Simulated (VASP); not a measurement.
# Native point defects of TlS, part 3 of 6

Wanted: a map of the native defects of TlS, all in one supercell and at one level. The start is a cell from a database of measured crystal structures.

VASP 6.6.1, plane waves and PAW; the level of theory is named at each step.

So far. Step 2 (The host at zero pressure): The run ended after 8 ionic steps, 0.016 eV below its first step, once forces and stress met EDIFFG = -0.02. Step 3 (The perfect supercell): The host is treated as a metal, as its relaxation found a gap under 0.3 eV or none, and only the neutral defect is run.

The database entry behind the starting cell is an old determination (1949), so it need not match the best structure at ambient conditions.

**4. Relaxing the atoms**

This step: PBEsol; plane waves and PAW (S) (VASP 6.6.1).

System of this step: S8. The cell holds 8 atoms: 8 S. Its edges and angles: a = 14.000 Å, b = 14.500 Å, c = 11.000 Å, α = 90.0°, β = 90.0°, γ = 90.0°. Vacuum lies along a, b and c.

The reference for S is the S8 molecule, relaxed in a box at the cutoff of the large cell.

Input file INCAR:

```
SYSTEM = S
PREC = Normal
ENCUT = 300
EDIFF = 1E-05
NELM = 120
ISMEAR = 0
SIGMA = 0.01
LREAL = Auto
ALGO = Fast
GGA = PS
NBANDS = 32
LORBIT = 11
LWAVE = .FALSE.
LCHARG = .FALSE.
NCORE = 8
IBRION = 2
NSW = 30
ISIF = 2
EDIFFG = -0.03
POTIM = 0.4
MAXMIX = 40
ISYM = 0
```

Input file POSCAR:

```
S
1.0
   14.0000000000      0.0000000000      0.0000000000
    0.0000000000     14.5000000000      0.0000000000
    0.0000000000      0.0000000000     11.0000000000
S
8
Direct
    0.6692857100      0.5000000000      0.5454545500
    0.6197030800      0.6155753800      0.4545454500
    0.5000000000      0.6634482800      0.5454545500
    0.3802969200      0.6155753800      0.4545454500
    0.3307142900      0.5000000000      0.5454545500
    0.3802969200      0.3844246200      0.4545454500
    0.5000000000      0.3365517200      0.5454545500
    0.6197030800      0.3844246200      0.4545454500
```

Input file KPOINTS:

```
Automatic mesh
0
Gamma
1 1 1
0 0 0
```

The projector-augmented-wave data sets are S (PBE family, release 64).

Started as:

```bash
$ mpirun -np 8 vasp_gam
```

Output:

```text
[banner, memory and clock lines left out]
running    8 mpi-ranks, on    1 nodes
 distrk:  each k-point on    8 cores,    1 groups
 distr:  one band on    8 cores,    1 groups

 POSCAR found type information on POSCAR S
 POSCAR found :  1 types and       8 ions
 [... a notice as in an earlier step ...]

|                                                                             |
|               ----> ADVICE to this user running VASP <----                  |
|                                                                             |
|     You have a (more or less) 'small supercell' and for smaller cells       |
|     it is recommended to use the reciprocal-space projection scheme!        |
|     The real-space optimization is not efficient for small cells and it     |
|     is also less accurate ...                                               |
|     Therefore, set LREAL=.FALSE. in the INCAR file.                         |
|                                                                             |

 [... a notice as in an earlier step ...]

 LDA part: xc-table for (Slater+PW92), standard interpolation
 POSCAR, INCAR and KPOINTS ok, starting setup
 FFT: planning ... GRIDC
 FFT: planning ... GRID_SOFT
 FFT: planning ... GRID
 WAVECAR not read
 entering main loop
       N       E                     dE             d eps       ncg     rms          rms(c)
DAV:   1     0.377780452119E+03    0.37778E+03   -0.10525E+04    80   0.624E+02
DAV:   2     0.741026913179E+02   -0.30368E+03   -0.28883E+03   120   0.130E+02
DAV:   3    -0.282527330558E+02   -0.10236E+03   -0.10194E+03    88   0.864E+01
DAV:   4    -0.350724294615E+02   -0.68197E+01   -0.67103E+01    80   0.274E+01
DAV:   5    -0.351825007285E+02   -0.11007E+00   -0.10907E+00    88   0.380E+00    0.298E+01
RMM:   6    -0.348932746196E+02    0.28923E+00   -0.12236E-01    64   0.160E+00    0.177E+01
RMM:   7    -0.347650799426E+02    0.12819E+00   -0.33028E-01    64   0.250E+00    0.414E-01
RMM:   8    -0.347682857535E+02   -0.32058E-02   -0.38031E-02    68   0.103E+00    0.383E-01
RMM:   9    -0.347693682480E+02   -0.10825E-02   -0.93538E-03    70   0.417E-01    0.995E-02
RMM:  10    -0.347700374903E+02   -0.66924E-03   -0.18150E-03    82   0.197E-01    0.124E-01
RMM:  11    -0.347713280585E+02   -0.12906E-02   -0.28774E-04    65   0.676E-02    0.598E-02
RMM:  12    -0.347718847418E+02   -0.55668E-03   -0.13599E-04    55   0.395E-02    0.432E-02
RMM:  13    -0.347729394001E+02   -0.10547E-02   -0.46876E-04    60   0.543E-02    0.255E-02
RMM:  14    -0.347729801671E+02   -0.40767E-04   -0.28145E-05    49   0.224E-02    0.243E-02
RMM:  15    -0.347733063594E+02   -0.32619E-03   -0.41457E-05    56   0.198E-02    0.216E-02
RMM:  16    -0.347735041892E+02   -0.19783E-03   -0.15268E-05    41   0.120E-02    0.476E-03
RMM:  17    -0.347736816256E+02   -0.17744E-03   -0.11342E-05    35   0.914E-03    0.306E-03
RMM:  18    -0.347737738959E+02   -0.92270E-04   -0.99486E-06    34   0.809E-03    0.392E-03
RMM:  19    -0.347737972490E+02   -0.23353E-04   -0.32057E-06    26   0.540E-03    0.156E-03
RMM:  20    -0.347738069585E+02   -0.97094E-05   -0.18023E-06    26   0.470E-03
   1 F= -.34773807E+02 E0= -.34773807E+02  d E =-.347738E+02
 curvature:   0.00 expect dE= 0.000E+00 dE for cont linesearch  0.000E+00
 trial: gam= 0.00000 g(F)=  0.730E-01 g(S)=  0.000E+00 ort = 0.000E+00 (trialstep = 0.100E+01)
 search vector abs. value=  0.730E-01
 bond charge predicted
       N       E                     dE             d eps       ncg     rms          rms(c)
DAV:   1    -0.347921750787E+02   -0.18378E-01   -0.31557E+00    72   0.731E+00    0.211E+00
RMM:   2    -0.348086540680E+02   -0.16479E-01   -0.18070E-01    64   0.215E+00    0.146E+00
RMM:   3    -0.348086231952E+02    0.30873E-04   -0.49926E-02    65   0.108E+00    0.280E-01
RMM:   4    -0.348091715603E+02   -0.54837E-03   -0.74453E-03    68   0.485E-01    0.262E-01
RMM:   5    -0.348093585812E+02   -0.18702E-03   -0.21548E-03    65   0.244E-01    0.866E-02
RMM:   6    -0.348092179512E+02    0.14063E-03   -0.55129E-04    69   0.120E-01    0.804E-02
RMM:   7    -0.348096773611E+02   -0.45941E-03   -0.62889E-04    64   0.887E-02    0.286E-02
RMM:   8    -0.348099762639E+02   -0.29890E-03   -0.89951E-05    60   0.502E-02    0.167E-02
RMM:   9    -0.348101021606E+02   -0.12590E-03   -0.33133E-05    48   0.259E-02    0.147E-02
RMM:  10    -0.348101444703E+02   -0.42310E-04   -0.11886E-05    41   0.139E-02    0.758E-03
RMM:  11    -0.348102167938E+02   -0.72324E-04   -0.97452E-06    41   0.953E-03    0.528E-03
RMM:  12    -0.348102468110E+02   -0.30017E-04   -0.72788E-06    37   0.711E-03    0.277E-03
RMM:  13    -0.348102642293E+02   -0.17418E-04   -0.46541E-06    28   0.533E-03    0.367E-03
RMM:  14    -0.348102665781E+02   -0.23488E-05   -0.85796E-07    21   0.382E-03
   2 F= -.34810267E+02 E0= -.34810267E+02  d E =-.364596E-01
 trial-energy change:   -0.036460  1 .order   -0.035875   -0.073040    0.001290
 step:   0.9834(harm=  0.9826)  dis= 0.01702  next Energy=   -34.810277 (dE=-0.365E-01)
 reached required accuracy - stopping structural energy minimisation
```

The job ended after 7.4 s (8 MPI ranks of AMD EPYC 7R43, shared host; peak memory 1 GiB; 53 s of CPU time).

OUTCAR, selected parts (step 4):

```text
 Found      1 irreducible k-points:

   k-points           NKPTS =      1   k-points in BZ     NKDIM =      1   number of bands    NBANDS=     32

   dimension x,y,z NGX =    60 NGY =   64 NGZ =   48
   dimension x,y,z NGXF=   120 NGYF=  128 NGZF=   96

   ENCUT  =  300.0 eV  22.05 Ry    4.70 a.u.  19.77 20.48 15.53*2*pi/ulx,y,z

   NELECT =      48.0000    total number of electrons

 E-fermi :  -5.7005

 k-point     1 :       0.0000    0.0000    0.0000
  band No.  band energies     occupation
    ...
     20      -6.1354      2.00000
     21      -6.1346      2.00000
     22      -5.8712      2.00000
     23      -5.8708      2.00000
     24      -5.7516      2.00000
     25      -2.3773      0.00000
     26      -2.3759      0.00000
     27      -2.0353      0.00000
     28      -1.1811      0.00000
     29      -1.1788      0.00000
    ...

  Total       -0.5425719     -0.5515785     -0.5452992     -0.0000173     -0.0002045      0.0000815
  in kB       -0.3892953     -0.3957575     -0.3912521     -0.0000124     -0.0001467      0.0000585
  external PRESSURE =      -0.3921016 kB  Pullay stress =       0.0000000 kB

  energy-cutoff  :      300.00
  volume of cell :     2233.00
      direct lattice vectors                 reciprocal lattice vectors
    14.000000000  0.000000000  0.000000000     0.071428571  0.000000000  0.000000000
     0.000000000 14.500000000  0.000000000     0.000000000  0.068965517  0.000000000
     0.000000000  0.000000000 11.000000000     0.000000000  0.000000000  0.090909091

 POSITION                                       TOTAL-FORCE (eV/Angst)
 -----------------------------------------------------------------------------------
      9.36296      7.25001      5.98290         0.004377     -0.000186      0.008020
      8.67052      8.92072      5.01730         0.004310     -0.000668     -0.007831
      7.00000      9.61270      5.98250         0.000186      0.004998      0.007528
      5.32948      8.92072      5.01730        -0.004539     -0.000709     -0.007777
      4.63703      7.25000      5.98290        -0.004348      0.000088      0.008020
      5.32948      5.57927      5.01730        -0.004512      0.000676     -0.007786
      7.00000      4.88730      5.98249        -0.000058     -0.005041      0.007493
      8.67052      5.57927      5.01730         0.004584      0.000842     -0.007667
 -----------------------------------------------------------------------------------
    total drift:                               -0.000241     -0.000380      0.006913

  FREE ENERGIE OF THE ION-ELECTRON SYSTEM (eV)
  ---------------------------------------------------
  free  energy   TOTEN  =       -34.8102665781 eV

  energy  without entropy=      -34.8102665781  energy(sigma->0) =      -34.81026658

 total charge
# of ion       s       p       d       tot
------------------------------------------
    1        1.370   2.261   0.000   3.631
    2        1.370   2.261   0.000   3.631
    3        1.370   2.261   0.000   3.631
    4        1.370   2.261   0.000   3.631
    5        1.370   2.261   0.000   3.631
    6        1.370   2.261   0.000   3.631
    7        1.370   2.261   0.000   3.631
    8        1.370   2.261   0.000   3.631
--------------------------------------------------
tot         10.956  18.089   0.000  29.046

[... 1 part as in an earlier step ...]

[... 3 further parts left out ...]
```

CONTCAR:

```
S
   1.00000000000000
    14.0000000000000000    0.0000000000000000    0.0000000000000000
     0.0000000000000000   14.5000000000000000    0.0000000000000000
     0.0000000000000000    0.0000000000000000   11.0000000000000000
  S
     8
Direct
     0.6687830559684897    0.5000006123234305    0.5439001615116937
     0.6193230949117756    0.6152220103613251    0.4561184252503594
     0.4999996622469982    0.6629447384668622    0.5438633361063115
     0.3806773399524834    0.6152223968564161    0.4561185998861420
     0.3312167614075376    0.5000000471171391    0.5438999789116556
     0.3806773748141031    0.3847775147431219    0.4561184362866605
     0.5000001075903248    0.3370553847460412    0.5438630670331924
     0.6193226031082875    0.3847772953856641    0.4561179950139846
```

Step by step:

| step | energy less that of the first step (eV) | largest force (eV/Å) |
| --- | --- | --- |
| 1 | 0.0000 | 0.4915 |
| 2 | -0.0365 | 0.0091 |

The atoms that moved most (Å):

| atom | dx | dy | dz | length |
| --- | --- | --- | --- | --- |
| S7 | 0.000 | 0.007 | -0.018 | 0.019 |
| S3 | 0.000 | -0.007 | -0.018 | 0.019 |
| S4 | 0.005 | -0.005 | 0.017 | 0.019 |
| S6 | 0.005 | 0.005 | 0.017 | 0.019 |
| S2 | -0.005 | -0.005 | 0.017 | 0.019 |
| S8 | -0.005 | 0.005 | 0.017 | 0.019 |
| S5 | 0.007 | 0.000 | -0.017 | 0.018 |
| S1 | -0.007 | 0.000 | -0.017 | 0.018 |

The relaxed structure:

```xyz
8
Lattice="14.0000 0.0000 0.0000 0.0000 14.5000 0.0000 0.0000 0.0000 11.0000" Properties=species:S:1:pos:R:3
S     9.3630    7.2500    5.9829
S     8.6705    8.9207    5.0173
S     7.0000    9.6127    5.9825
S     5.3295    8.9207    5.0173
S     4.6370    7.2500    5.9829
S     5.3295    5.5793    5.0173
S     7.0000    4.8873    5.9825
S     8.6705    5.5793    5.0173
```

This step gave:

| Quantity | Value |
| --- | --- |
| electronic cycles | 34 |
| electrons | 48 |
| free energy (TOTEN) | -34.81 eV |
| gap between the highest filled and lowest empty level | 3.374 eV |

The run ended after 2 ionic steps, 0.036 eV below its first step, once the forces on the free atoms met EDIFFG = -0.03.

Energy at zero smearing: -34.81027 eV.

**5. Reference Tl**

This step: PBEsol; plane waves and PAW (Tl) (VASP 6.6.1).

System of this step: Tl. The structure is hexagonal, space group P6_3/mmc (No. 194). Conventional cell: a = 3.460 Å, b = 3.460 Å, c = 5.533 Å, α = 90.00°, β = 90.00°, γ = 120.00°. Nearest to Tl lie 12 Tl at 3.41 to 3.46 Å.

The reference for Tl is its crystal, relaxed at the cutoff of the large cell.

Input file INCAR:

```
SYSTEM = Tl
PREC = Normal
ENCUT = 300
EDIFF = 1E-05
NELM = 120
ISMEAR = 1
SIGMA = 0.1
LREAL = Auto
ALGO = Fast
GGA = PS
NBANDS = 9
LORBIT = 11
LWAVE = .FALSE.
LCHARG = .FALSE.
KPAR = 8
IBRION = 2
NSW = 25
ISIF = 3
EDIFFG = -0.02
POTIM = 0.4
```

Input file POSCAR:

```
Tl
1.0
    3.4600000000      0.0000000000      0.0000000000
   -1.7300000000      2.9964478971      0.0000000000
    0.0000000000      0.0000000000      5.5325400000
Tl
2
Direct
    0.0000000000      0.0000000000      0.0000000000
    0.3333333333      0.6666666667      0.5000000000
```

Input file KPOINTS:

```
Automatic mesh
0
Gamma
9 9 5
0 0 0
```

Potentials, in the order of the species: Tl (PBE family, release 64).

Started as:

```bash
$ mpirun -np 8 vasp_std
```

Output:

```text
[banner, memory and clock lines left out]
running    8 mpi-ranks, on    1 nodes
 distrk:  each k-point on    1 cores,    8 groups
 distr:  one band on    1 cores,    1 groups

 POSCAR found type information on POSCAR Tl
 POSCAR found :  1 types and       2 ions
 [... a notice as in an earlier step ...]

 [... a notice as in an earlier step ...]

 [... a notice as in an earlier step ...]

 LDA part: xc-table for (Slater+PW92), standard interpolation
 POSCAR, INCAR and KPOINTS ok, starting setup
 FFT: planning ... GRIDC
 FFT: planning ... GRID_SOFT
 FFT: planning ... GRID
 WAVECAR not read
 entering main loop
       N       E                     dE             d eps       ncg     rms          rms(c)
DAV:   1     0.107890422176E+02    0.10789E+02   -0.12591E+03   648   0.295E+02
DAV:   2    -0.472659569946E+01   -0.15516E+02   -0.14959E+02   880   0.548E+01
DAV:   3    -0.529559169217E+01   -0.56900E+00   -0.56439E+00   866   0.119E+01
DAV:   4    -0.530005900728E+01   -0.44673E-02   -0.44668E-02   801   0.122E+00
DAV:   5    -0.530011245427E+01   -0.53447E-04   -0.53446E-04   779   0.125E-01    0.582E-01
RMM:   6    -0.527982899845E+01    0.20283E-01   -0.33407E-03   648   0.271E-01    0.357E-01
RMM:   7    -0.526762755290E+01    0.12201E-01   -0.12403E-02   649   0.524E-01    0.310E-02
RMM:   8    -0.526787526891E+01   -0.24772E-03   -0.10455E-03   674   0.203E-01    0.169E-02
RMM:   9    -0.526785990398E+01    0.15365E-04   -0.13916E-04   651   0.694E-02    0.553E-03
RMM:  10    -0.526788378849E+01   -0.23885E-04   -0.32281E-05   583   0.385E-02    0.612E-03
RMM:  11    -0.526788405977E+01   -0.27127E-06   -0.43934E-06   398   0.153E-02
   1 F= -.52678841E+01 E0= -.52672632E+01  d E =-.526788E+01
 curvature:   0.00 expect dE= 0.000E+00 dE for cont linesearch  0.000E+00
 trial: gam= 0.00000 g(F)=  0.330E-50 g(S)=  0.174E-02 ort = 0.000E+00 (trialstep = 0.100E+01)
 search vector abs. value=  0.174E-02
 bond charge predicted
       N       E                     dE             d eps       ncg     rms          rms(c)
DAV:   1    -0.526949905382E+01   -0.16153E-02   -0.24789E-02   754   0.828E-01    0.409E-02
RMM:   2    -0.526948361677E+01    0.15437E-04   -0.29582E-04   647   0.101E-01    0.252E-02
RMM:   3    -0.526945848708E+01    0.25130E-04   -0.46940E-05   637   0.429E-02    0.104E-03
RMM:   4    -0.526945925188E+01   -0.76480E-06   -0.74520E-06   405   0.187E-02
   2 F= -.52694593E+01 E0= -.52686740E+01  d E =-.157519E-02
[...]
3 F= -.52736682E+01 E0= -.52730301E+01  d E =-.578412E-02
[...]
4 F= -.52772078E+01 E0= -.52773204E+01  d E =-.932378E-02
[...]
5 F= -.52774798E+01 E0= -.52770775E+01  d E =-.959571E-02
 curvature:  -2.33 expect dE=-0.186E-03 dE for cont linesearch -0.152E-03
 ZBRENT: interpolating
 opt :   8.5412  next Energy=    -5.277586 (dE=-0.970E-02)
 bond charge predicted
       N       E                     dE             d eps       ncg     rms          rms(c)
DAV:   1    -0.527765691880E+01   -0.18033E-03   -0.10136E-02   729   0.525E-01    0.291E-02
RMM:   2    -0.527763869295E+01    0.18226E-04   -0.89526E-05   631   0.603E-02    0.179E-02
RMM:   3    -0.527762242359E+01    0.16269E-04   -0.15527E-05   562   0.239E-02    0.660E-04
RMM:   4    -0.527762261127E+01   -0.18768E-06   -0.20307E-06   360   0.977E-03
   6 F= -.52776226E+01 E0= -.52773862E+01  d E =-.973855E-02
 curvature:  -1.63 expect dE=-0.239E-04 dE for cont linesearch -0.936E-05
 trial: gam=-0.04902 g(F)=  0.268E-49 g(S)=  0.147E-04 ort = 0.100E-03 (trialstep = 0.251E+01)
 search vector abs. value=  0.906E-05
 reached required accuracy - stopping structural energy minimisation
```

Elapsed: 5.2 s, on 8 MPI ranks; peak memory 0.75 GiB; 35 s of CPU time.

From OUTCAR (step 5):

```text
   k-points           NKPTS =     36   k-points in BZ     NKDIM =     36   number of bands    NBANDS=      9

   ENCUT  =  300.0 eV  22.05 Ry    4.70 a.u.   4.89  4.89  7.81*2*pi/ulx,y,z

   NELECT =       6.0000    total number of electrons

 E-fermi :   4.4228

 k-point     1 :       0.0000    0.0000    0.0000
  band No.  band energies     occupation
      1      -5.6548      2.00000
      2      -1.4387      2.00000
      3       1.3233      2.00000
      4      12.9726      0.00000
      5      12.9726      0.00000
      6      14.0515      0.00000
      7      14.0515      0.00000
      8      14.2932      0.00000
    ...

  Total       -0.0195046     -0.0195046      0.0002358      0.0000000     -0.0000000      0.0000000
  in kB       -0.5478873     -0.5478873      0.0066232      0.0000000     -0.0000000      0.0000000
  external PRESSURE =      -0.3630505 kB  Pullay stress =       0.0000000 kB

 POSITION                                       TOTAL-FORCE (eV/Angst)
 -----------------------------------------------------------------------------------
      3.38507      0.00000      0.00000        -0.000000     -0.000000      0.000000
     -0.00000      1.95437      2.87382         0.000000      0.000000      0.000000
 -----------------------------------------------------------------------------------
    total drift:                                0.000000     -0.000000     -0.000000

  FREE ENERGIE OF THE ION-ELECTRON SYSTEM (eV)
  ---------------------------------------------------
  free  energy   TOTEN  =        -5.2776226113 eV

  energy  without entropy=       -5.2769134325  energy(sigma->0) =       -5.27738622

[... 1 part as in an earlier step ...]

[... 15 further parts left out ...]
```

CONTCAR:

```
Tl
   1.00000000000000
     3.3850724916895887    0.0000000000000000    0.0000000000000000
    -1.6925362458447943    2.9315587714605353    0.0000000000000000
     0.0000000000000000    0.0000000000000000    5.7476343589118812
  Tl
     2
Direct
     1.0000000000000000    0.0000000000000000    0.0000000000000000
     0.3333333332999970    0.6666666667000030    0.5000000000000000
```

The k-mesh is coarse for a metal. The run keeps the 24 symmetry operations of its start, so it cannot find a distortion of lower symmetry.

Step by step:

| step | energy less that of the first step (eV) | largest force (eV/Å) | pressure (GPa) | volume (Å³) |
| --- | --- | --- | --- | --- |
| 1 | 0.0000 | 0.0000 | -0.03 | 57.36 |
| 2 | -0.0016 | 0.0000 | -0.04 | 57.33 |
| 3 | -0.0058 | 0.0000 | -0.08 | 57.23 |
| 4 | -0.0093 | 0.0000 | 0.01 | 56.97 |
| 5 | -0.0096 | 0.0000 | -0.05 | 57.07 |
| 6 | -0.0097 | 0.0000 | -0.04 | 57.04 |

| conventional cell, symmetrised | before | after | change |
| --- | --- | --- | --- |
| a (Å) | 3.460 | 3.385 | -2.2 % |
| b (Å) | 3.460 | 3.385 | -2.2 % |
| c (Å) | 5.533 | 5.748 | +3.9 % |
| volume (Å³/atom) | 28.68 | 28.52 | -0.6 % |

Final coordinates:

```cif
data_structure
_symmetry_space_group_name_H-M 'P 1'
_symmetry_Int_Tables_number 1
_cell_length_a 3.3851
_cell_length_b 3.3851
_cell_length_c 5.7476
_cell_angle_alpha 90.000
_cell_angle_beta 90.000
_cell_angle_gamma 120.000
_cell_volume 57.04
loop_
_atom_site_label
_atom_site_type_symbol
_atom_site_fract_x
_atom_site_fract_y
_atom_site_fract_z
_atom_site_occupancy
Tl1 Tl 0.00000 0.00000 0.00000 1
Tl2 Tl 0.33333 0.66667 0.50000 1
```

This step gave:

- electronic cycles: 32
- electrons: 6
- free energy (TOTEN): -5.278 eV
- energy at zero smearing: -5.277 eV
- Fermi energy: 4.423 eV
- labelled metallic, from the levels on this mesh: yes

The run ended after 6 ionic steps, 0.010 eV below its first step, once forces and stress met EDIFFG = -0.02.

The edges of the cell as typed change unequally, by -2.2 to +3.9 %. In a metal that hangs on the k mesh, which was not refined here; the energy is less touched by it than the shape.

Energy at zero smearing: -5.27739 eV.

(Part 3 of 6 ends here.)

[Lines on the potential files, build, host, timing and source positions are cut from VASP's logs without a mark.]

[Logs are printed without paths, hosts, clocks, repeated set-up lines and the standing remarks that a program may print on its own settings, such as how far it seeks lower states.]

[Hosts, paths, dates, database ids (printed as entryN), source tags and the programs' standing remarks are cut or masked in the printed files.]

[In band tables of VASP the shares of atoms and orbitals are scaled to a sum of 1 inside the atoms' spheres.]

[Runs that stopped without an error message from VASP are left out.]
